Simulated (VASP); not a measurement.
# BaAlSn (P-6m2) in VASP: single point with r2SCAN+D4

Aim: the single point of BaAlSn with r2SCAN+D4.

Program: VASP 6.6.1. These are calculated values, not measurements. Logs are shortened: lines on timing, memory, paths and dates and some standing lists are left out, and cuts for length are marked.

## (1) The cell of the first run

It takes space group P-6m2 (No. 187, hexagonal). The conventional cell has a = 4.697 Å, b = 4.697 Å, c = 5.177 Å, α = 90.00°, β = 90.00°, γ = 120.00°. Ba (site symmetry -6m2) has 6 Sn at 3.75 Å and 6 Al at 3.75 Å and 6 Ba at 4.70 Å within 4.9 Å. Within 3.6 Å of Al (site symmetry -6m2) lie 3 Sn at 2.71 Å. Within 3.6 Å of Sn (site symmetry -6m2) lie 3 Al at 2.71 Å.

## (2) Single point, r2SCAN+D4

The input, POSCAR:

```
BaAlSn
1.0
    9.3930083929      0.0000000000      0.0000000000
   -4.6965041964      8.1345838862      0.0000000000
    0.0000000000      0.0000000000      5.1774440000
Ba Al Sn
4 4 4
Direct
    0.3333333333      0.1666666667      0.0000000000
    0.3333333333      0.6666666667      0.0000000000
    0.8333333333      0.1666666667      0.0000000000
    0.8333333333      0.6666666667      0.0000000000
    0.0000000000      0.0000000000      0.5000000000
    0.0000000000      0.5000000000      0.5000000000
    0.5000000000      0.0000000000      0.5000000000
    0.5000000000      0.5000000000      0.5000000000
    0.1666666667      0.3333333333      0.5000000000
    0.1666666667      0.8333333333      0.5000000000
    0.6666666667      0.3333333333      0.5000000000
    0.6666666667      0.8333333333      0.5000000000
```

The input, INCAR.step1:

```
SYSTEM = BaAlSn
  ALGO = Normal
  EDIFF = 1E-5
  ENCUT = 550
  GGA = PE
  GGA_COMPAT = .FALSE.
  ISMEAR = 1
  LASPH = .TRUE.
  LCHARG = .FALSE.
  LREAL = .FALSE.
  LWAVE = .TRUE.
  NBANDS = 66
  NELM = 120
  PREC = Accurate
  SIGMA = 0.1
```

The input, INCAR.step2:

```
SYSTEM = BaAlSn
  ALGO = Normal
  EDIFF = 1E-6
  ENCUT = 550
  GGA_COMPAT = .FALSE.
  ISIF = 2
  ISMEAR = 1
  ISTART = 1
  IVDW = 13
  LASPH = .TRUE.
  LCHARG = .FALSE.
  LMIXTAU = .TRUE.
  LREAL = .FALSE.
  LWAVE = .FALSE.
  METAGGA = R2SCAN
  NBANDS = 66
  NELM = 120
  PREC = Accurate
  SIGMA = 0.1
  VDW_A1 = 0.51559235
  VDW_A2 = 5.77342911
  VDW_S6 = 1.0
  VDW_S8 = 0.6018749
```

The input, KPOINTS:

```
k-points
0
G
  2 2 3
  0 0 0
```

Potentials or basis: VASP PAW PBE potentials, release 64 (Ba_sv, Al, Sn_d).

Command:

```bash
$ cat potpaw_PBE.64/Ba_sv/POTCAR potpaw_PBE.64/Al/POTCAR potpaw_PBE.64/Sn_d/POTCAR > POTCAR
$ cp INCAR.step1 INCAR
$ mpirun -np 1 vasp_std > vasp.out
$ cp INCAR.step2 INCAR
$ mpirun -np 1 vasp_std > vasp.out
```

OUTCAR:

```text
SYSTEM = BaAlSn
   EDIFF = 1E-6
   ENCUT = 550
   ISIF = 2
   ISMEAR = 1
   ISTART = 1
   IVDW = 13
   LASPH = .TRUE.
   LREAL = .FALSE.
   METAGGA = R2SCAN
   NELM = 120
   PREC = Accurate

 ion  position               nearest neighbor table
   1  0.333  0.167  0.000-   9 3.75   9 3.75   8 3.75   8 3.75   5 3.75   5 3.75   7 3.75   7 3.75
                            10 3.75  10 3.75  11 3.75  11 3.75   2 4.70   2 4.70   3 4.70   3 4.70
   2  0.333  0.667  0.000-  10 3.75  10 3.75   7 3.75   7 3.75   6 3.75   6 3.75   8 3.75   8 3.75
                             9 3.75   9 3.75  12 3.75  12 3.75   1 4.70   1 4.70   4 4.70   4 4.70
   3  0.833  0.167  0.000-  11 3.75  11 3.75   6 3.75   6 3.75   7 3.75   7 3.75   5 3.75   5 3.75
                            12 3.75  12 3.75   9 3.75   9 3.75   4 4.70   4 4.70   1 4.70   1 4.70
   4  0.833  0.667  0.000-  12 3.75  12 3.75   5 3.75   5 3.75   8 3.75   8 3.75   6 3.75   6 3.75
                            11 3.75  11 3.75  10 3.75  10 3.75   3 4.70   3 4.70   2 4.70   2 4.70
   5  0.000  0.000  0.500-   9 2.71  12 2.71  10 2.71   4 3.75   4 3.75   1 3.75   1 3.75   3 3.75
                             3 3.75
   6  0.000  0.500  0.500-  10 2.71  11 2.71   9 2.71   3 3.75   3 3.75   2 3.75   2 3.75   4 3.75
                             4 3.75
   7  0.500  0.000  0.500-  11 2.71  10 2.71  12 2.71   2 3.75   2 3.75   3 3.75   3 3.75   1 3.75
                             1 3.75
   8  0.500  0.500  0.500-  12 2.71   9 2.71  11 2.71   1 3.75   1 3.75   4 3.75   4 3.75   2 3.75
                             2 3.75
   9  0.167  0.333  0.500-   5 2.71   8 2.71   6 2.71   1 3.75   1 3.75   2 3.75   2 3.75   3 3.75
                             3 3.75
  10  0.167  0.833  0.500-   6 2.71   7 2.71   5 2.71   2 3.75   2 3.75   1 3.75   1 3.75   4 3.75
                             4 3.75
  11  0.667  0.333  0.500-   7 2.71   6 2.71   8 2.71   3 3.75   3 3.75   4 3.75   4 3.75   1 3.75
                             1 3.75
  12  0.667  0.833  0.500-   8 2.71   5 2.71   7 2.71   4 3.75   4 3.75   3 3.75   3 3.75   2 3.75
                             2 3.75

  LATTYP: Found a hexagonal cell.
 ALAT       =     9.3930083929
 C/A-ratio  =     0.5512018922

  Lattice vectors:

 A1 = (   9.3930083929,   0.0000000000,   0.0000000000)
 A2 = (  -4.6965041964,   8.1345838862,   0.0000000000)
 A3 = (   0.0000000000,   0.0000000000,   5.1774440000)

Analysis of symmetry for initial positions (statically):
=====================================================================
 Subroutine PRICEL returns following result:

  LATTYP: Found a hexagonal cell.
 ALAT       =     4.6965041965
 C/A-ratio  =     1.1024037845

  Lattice vectors:

 A1 = (   4.6965041965,   0.0000000000,   0.0000000000)
 A2 = (  -2.3482520982,   4.0672919431,   0.0000000000)
 A3 = (   0.0000000000,   0.0000000000,   5.1774440000)

   4 primitive cells build up your supercell.

 Routine SETGRP: Setting up the symmetry group for a
 hexagonal supercell.

 Subroutine GETGRP returns: Found 12 space group operations
 (whereof 12 operations were pure point group operations)
 out of a pool of 24 trial point group operations.

The static configuration has the point symmetry D_3h.

Analysis of symmetry for dynamics (positions and initial velocities):
=====================================================================
 Subroutine PRICEL returns following result:

  LATTYP: Found a hexagonal cell.
 ALAT       =     4.6965041965
 C/A-ratio  =     1.1024037845

  Lattice vectors:

 A1 = (   4.6965041965,   0.0000000000,   0.0000000000)
 A2 = (  -2.3482520982,   4.0672919431,   0.0000000000)
 A3 = (   0.0000000000,   0.0000000000,   5.1774440000)

   4 primitive cells build up your supercell.

 Routine SETGRP: Setting up the symmetry group for a
 hexagonal supercell.

 Subroutine GETGRP returns: Found 12 space group operations
 (whereof 12 operations were pure point group operations)
 out of a pool of 24 trial point group operations.

The dynamic configuration has the point symmetry D_3h.

 Subroutine INISYM returns: Found 12 space group operations
 (whereof 12 operations are pure point group operations),
 and found     4 'primitive' translations

----------------------------------------------------------------------------------------

                                     Primitive cell

  volume of cell :      98.8998

  direct lattice vectors                    reciprocal lattice vectors
     4.696504196  0.000000000  0.000000000     0.212924328  0.122931918  0.000000000
    -2.348252098  4.067291943  0.000000000     0.000000000  0.245863836  0.000000000
     0.000000000  0.000000000  5.177444000     0.000000000  0.000000000  0.193145498

  length of vectors
     4.696504196  4.696504196  5.177444000     0.245863836  0.245863836  0.193145498

  position of ions in fractional coordinates (direct lattice)
     0.666666667  0.333333333  0.000000000
     0.000000000  0.000000000  0.500000000
     0.333333333  0.666666667  0.500000000

  ion indices of the primitive-cell ions
   primitive index   ion index
                 1           1
                 2           7
                 3           9

----------------------------------------------------------------------------------------

 KPOINTS: k-points

Automatic generation of k-mesh.
 Grid dimensions read from file:
 generate k-points for:    2    2    3

 Generating k-lattice:

  Cartesian coordinates                     Fractional coordinates (reciprocal lattice)
     0.053231082  0.030732980  0.000000000     0.500000000  0.000000000  0.000000000
     0.000000000  0.061465959  0.000000000     0.000000000  0.500000000  0.000000000
     0.000000000  0.000000000  0.064381833     0.000000000  0.000000000  0.333333333

  Length of vectors
     0.061465959  0.061465959  0.064381833

  Shift w.r.t. Gamma in fractional coordinates (k-lattice)
     0.000000000  0.000000000  0.000000000

 Subroutine IBZKPT returns following result:
 ===========================================

 Found      4 irreducible k-points:

 Following reciprocal coordinates:
            Coordinates               Weight
  0.000000  0.000000  0.000000      1.000000
  0.500000  0.000000  0.000000      3.000000
  0.000000  0.000000  0.333333      2.000000
  0.500000  0.000000  0.333333      6.000000
   k-points           NKPTS =      4   k-points in BZ     NKDIM =      4   number of bands    NBANDS=     66
   number of dos      NEDOS =    301   number of ions     NIONS =     12
   total plane-waves  NPLWV = 207360
   dimension x,y,z NGX =    72 NGY =   72 NGZ =   40
   dimension x,y,z NGXF=   144 NGYF=  144 NGZF=   80
   ions per type =               4   4   4
   NGX,Y,Z   is equivalent  to a cutoff of  12.74, 12.74, 12.84 a.u.
   NGXF,Y,Z  is equivalent  to a cutoff of  25.49, 25.49, 25.69 a.u.
 SYSTEM =  BaAlSn
   PREC   = accura    normal or accurate (medium, high low for compatibility)
   ISTART =      1    job   : 0-new  1-cont  2-samecut
   ICHARG =      0    charge: 1-file 2-atom 10-const
   ISPIN  =      1    spin polarized calculation?
   LNONCOLLINEAR =      F non collinear calculations
   LSORBIT =      F    spin-orbit coupling
   LASPH  =      T    aspherical Exc in radial PAW
   ENCUT  =  550.0 eV  40.42 Ry    6.36 a.u.  17.96 17.96  9.90*2*pi/ulx,y,z
   NELM   =    120;   NELMIN=  2; NELMDL=  0     # of ELM steps
   EDIFF  = 0.1E-05   stopping-criterion for ELM
   LREAL  =      F    real-space projection
   EDIFFG = 0.1E-04   stopping-criterion for IOM
   NSW    =      0    number of steps for IOM
   IBRION =     -1    ionic relax: 0-MD 1-quasi-New 2-CG
   NFREE  =      0    steps in history (QN), initial steepest desc. (CG)
   ISIF   =      2    stress and relaxation
   ISYM   =      2    0-nonsym 1-usesym 2-fastsym
   POTIM  = 0.5000    time-step for ionic-motion
   TEBEG  =    0.0;   TEEND  =   0.0 temperature during run
   PSTRESS=    0.0 pullay stress
   NELECT =     108.0000    total number of electrons
   NUPDOWN=      -1.0000    fix difference up-down
   EMIN   =  10.00;   EMAX   =-10.00  energy-range for DOS
   EFERMI =   0.00;   METHOD = LEGACY
   ISMEAR =     1;   SIGMA  =   0.10  broadening in eV -4-tet -1-fermi 0-gaus
   EFERMI_NEDOS =   21; number of points for ismear=-14 and -15
   IALGO  =     38    algorithm
   IMIX   =      4    mixing-type and parameters
     AMIX     =   0.40;   BMIX     =  1.00
     AMIX_MAG =   1.60;   BMIX_MAG =  1.00
  volume/ion in A,a.u.               =      32.97       222.47
  Fermi-wavevector in a.u.,A,eV,Ry     =   1.062016  2.006919 15.345702  1.127877
  Thomas-Fermi vector in A             =   2.197452
   LORBIT       =      0    0 simple, 1 ext, 2 COOP (PROOUT), +10 PAW based schemes
   METAGGA = R2SCAN    functional components
   LHFCALC =     F    Hartree Fock is set to
   AEXX    =    0.0000 exact exchange contribution
   IVDW    =    13    specifies the selected vdW correction
   LEPSILON=     F    determine dielectric tensor
   LRPA    =     F    only Hartree local field effects (RPA)
 non-spin polarized calculation
 Methfessel and Paxton  Order N= 1 SIGMA  =   0.10
  energy-cutoff  :      550.00
  volume of cell :      395.60
 maximum number of plane-waves:     11610
 NGX is ok and might be reduce to    72
   NGX = 35   NGY = 35   NGZ = 19

 number of electron     108.0000009 magnetization

 Free energy of the ion-electron system (eV)
  ---------------------------------------------------
  ext. energy  EPLUGINS =         0.00000000
  ---------------------------------------------------
  free energy    TOTEN  =      -238.08699642 eV

  energy without entropy =     -238.07889403  energy(sigma->0) =     -238.08429562

 E-fermi :   4.5366     XC(G=0):  -9.4323

 val. band max:        4.1845887796   @ k =   0.0000   0.0000   0.0000
 cond. band min:       4.5538556636   @ k =   0.5000   0.0000   0.0000
 fundamental gap:      0.3692668840
 Fermi energy:         4.5365826866

 k-point     1 :       0.0000    0.0000    0.0000
  band No.  band energies     occupation
      1     -24.7021      2.00000
      2     -24.6859      2.00000
      3     -24.6859      2.00000
      4     -24.6859      2.00000
      5     -17.3662      2.00000
      6     -17.3662      2.00000
[... 58 lines left out ...]
     65       7.2032      0.00000
     66       7.2373      0.00000

 k-point     2 :       0.5000    0.0000    0.0000
  band No.  band energies     occupation
      1     -24.6940      2.00000
      2     -24.6940      2.00000
      3     -24.6859      2.00000
      4     -24.6859      2.00000
      5     -17.3657      2.00000
      6     -17.3657      2.00000
[... 58 lines left out ...]
     65       7.5923      0.00000
     66       7.5969      0.00000

 k-point     3 :       0.0000    0.0000    0.3333
  band No.  band energies     occupation
      1     -24.6998      2.00000
      2     -24.6842      2.00000
      3     -24.6842      2.00000
      4     -24.6842      2.00000
      5     -17.3667      2.00000
      6     -17.3667      2.00000
[... 58 lines left out ...]
     65       8.1819      0.00000
     66       8.5225      0.00000

 k-point     4 :       0.5000    0.0000    0.3333
  band No.  band energies     occupation
      1     -24.6920      2.00000
      2     -24.6920      2.00000
      3     -24.6842      2.00000
      4     -24.6842      2.00000
      5     -17.3659      2.00000
      6     -17.3659      2.00000
[... 58 lines left out ...]
     65       7.4334      0.00000
     66       7.4334      0.00000

------------------------ aborting loop because EDIFF is reached ----------------------------------------

  DFT-D4 for vdW energy calculation

  Edisp (eV):   -0.98399

  FORCE on cell =-STRESS in cart. coord.  units (eV):
  Direction    XX          YY          ZZ          XY          YZ          ZX
  --------------------------------------------------------------------------------------
  -------------------------------------------------------------------------------------
  Total      -2.80363    -2.80363    -1.22569    -0.00000     0.00000     0.00000
  in kB     -11.35469   -11.35469    -4.96404    -0.00000     0.00000     0.00000
  external pressure =       -9.22 kB  Pullay stress =        0.00 kB

 VOLUME and BASIS-vectors are now :
 -----------------------------------------------------------------------------
  energy-cutoff  :      550.00
  volume of cell :      395.60
      direct lattice vectors                 reciprocal lattice vectors
     9.393008393  0.000000000  0.000000000     0.106462164  0.061465959  0.000000000
    -4.696504196  8.134583886  0.000000000     0.000000000  0.122931918  0.000000000
     0.000000000  0.000000000  5.177444000     0.000000000  0.000000000  0.193145498

 POSITION                                       TOTAL-FORCE (eV/Angst)
 -----------------------------------------------------------------------------------
      2.34825      1.35576      0.00000        -0.000000     -0.000000      0.000000
     -0.00000      5.42306      0.00000        -0.000000     -0.000000      0.000000
      7.04476      1.35576      0.00000        -0.000000     -0.000000      0.000000
      4.69650      5.42306      0.00000        -0.000000     -0.000000      0.000000
      0.00000      0.00000      2.58872         0.000000      0.000000      0.000000
     -2.34825      4.06729      2.58872         0.000000      0.000000      0.000000
      4.69650      0.00000      2.58872         0.000000      0.000000      0.000000
      2.34825      4.06729      2.58872        -0.000000      0.000000      0.000000
      0.00000      2.71153      2.58872        -0.000000     -0.000000      0.000000
     -2.34825      6.77882      2.58872         0.000000     -0.000000     -0.000000
      4.69650      2.71153      2.58872        -0.000000     -0.000000     -0.000000
      2.34825      6.77882      2.58872         0.000000     -0.000000      0.000000
 -----------------------------------------------------------------------------------
    total drift:                                0.000002     -0.000001      0.000000

  FREE ENERGIE OF THE ION-ELECTRON SYSTEM (eV)
  ---------------------------------------------------
  free  energy   TOTEN  =      -239.0709829855 eV

  energy  without entropy=     -239.0628806038  energy(sigma->0) =     -239.06828219
```

Run time: 6.4 min. Hardware: 1 thread of Intel Xeon Platinum 8488C (Sapphire Rapids), shared host; peak memory 0.56 GiB.

What came out:

```yaml
Free_energy: -239.0710 eV
Pressure: -0.9 GPa
Band_gap_on_the_k_mesh: zero (bands 54 and 55 overlap by 0.77 eV)
Dispersion_energy_per_atom: -0.082 eV
```

Stress tensor (GPa, compression positive):
```
-1.14  0.00  0.00
 0.00 -1.14  0.00
 0.00  0.00 -0.50
```

Levels at points of the mesh, in eV from the Fermi level:
```tsv
k point	band 50	band 51	band 52	band 53	band 54	band 55	band 56	band 57	band 58	band 59
(0.00, 0.00, 0.00)	-1.46	-1.36	-1.36	-0.59	-0.59	-0.59	-0.35	0.21	1.32	1.32
(0.50, 0.00, 0.00)	-1.54	-1.35	-1.35	0.02	0.02	0.42	0.42	1.37	1.37	1.46
```

Caveat: the k points lie up to 0.40 Å⁻¹ apart, too coarse for converged energies and pressures of a metal; the PAW data sets were made with another functional, which shifts forces and pressure a little; spin-orbit coupling is left out, which moves the levels of the heavy elements.

The gap in the log of VASP goes by the Fermi energy; the results here count the filled bands.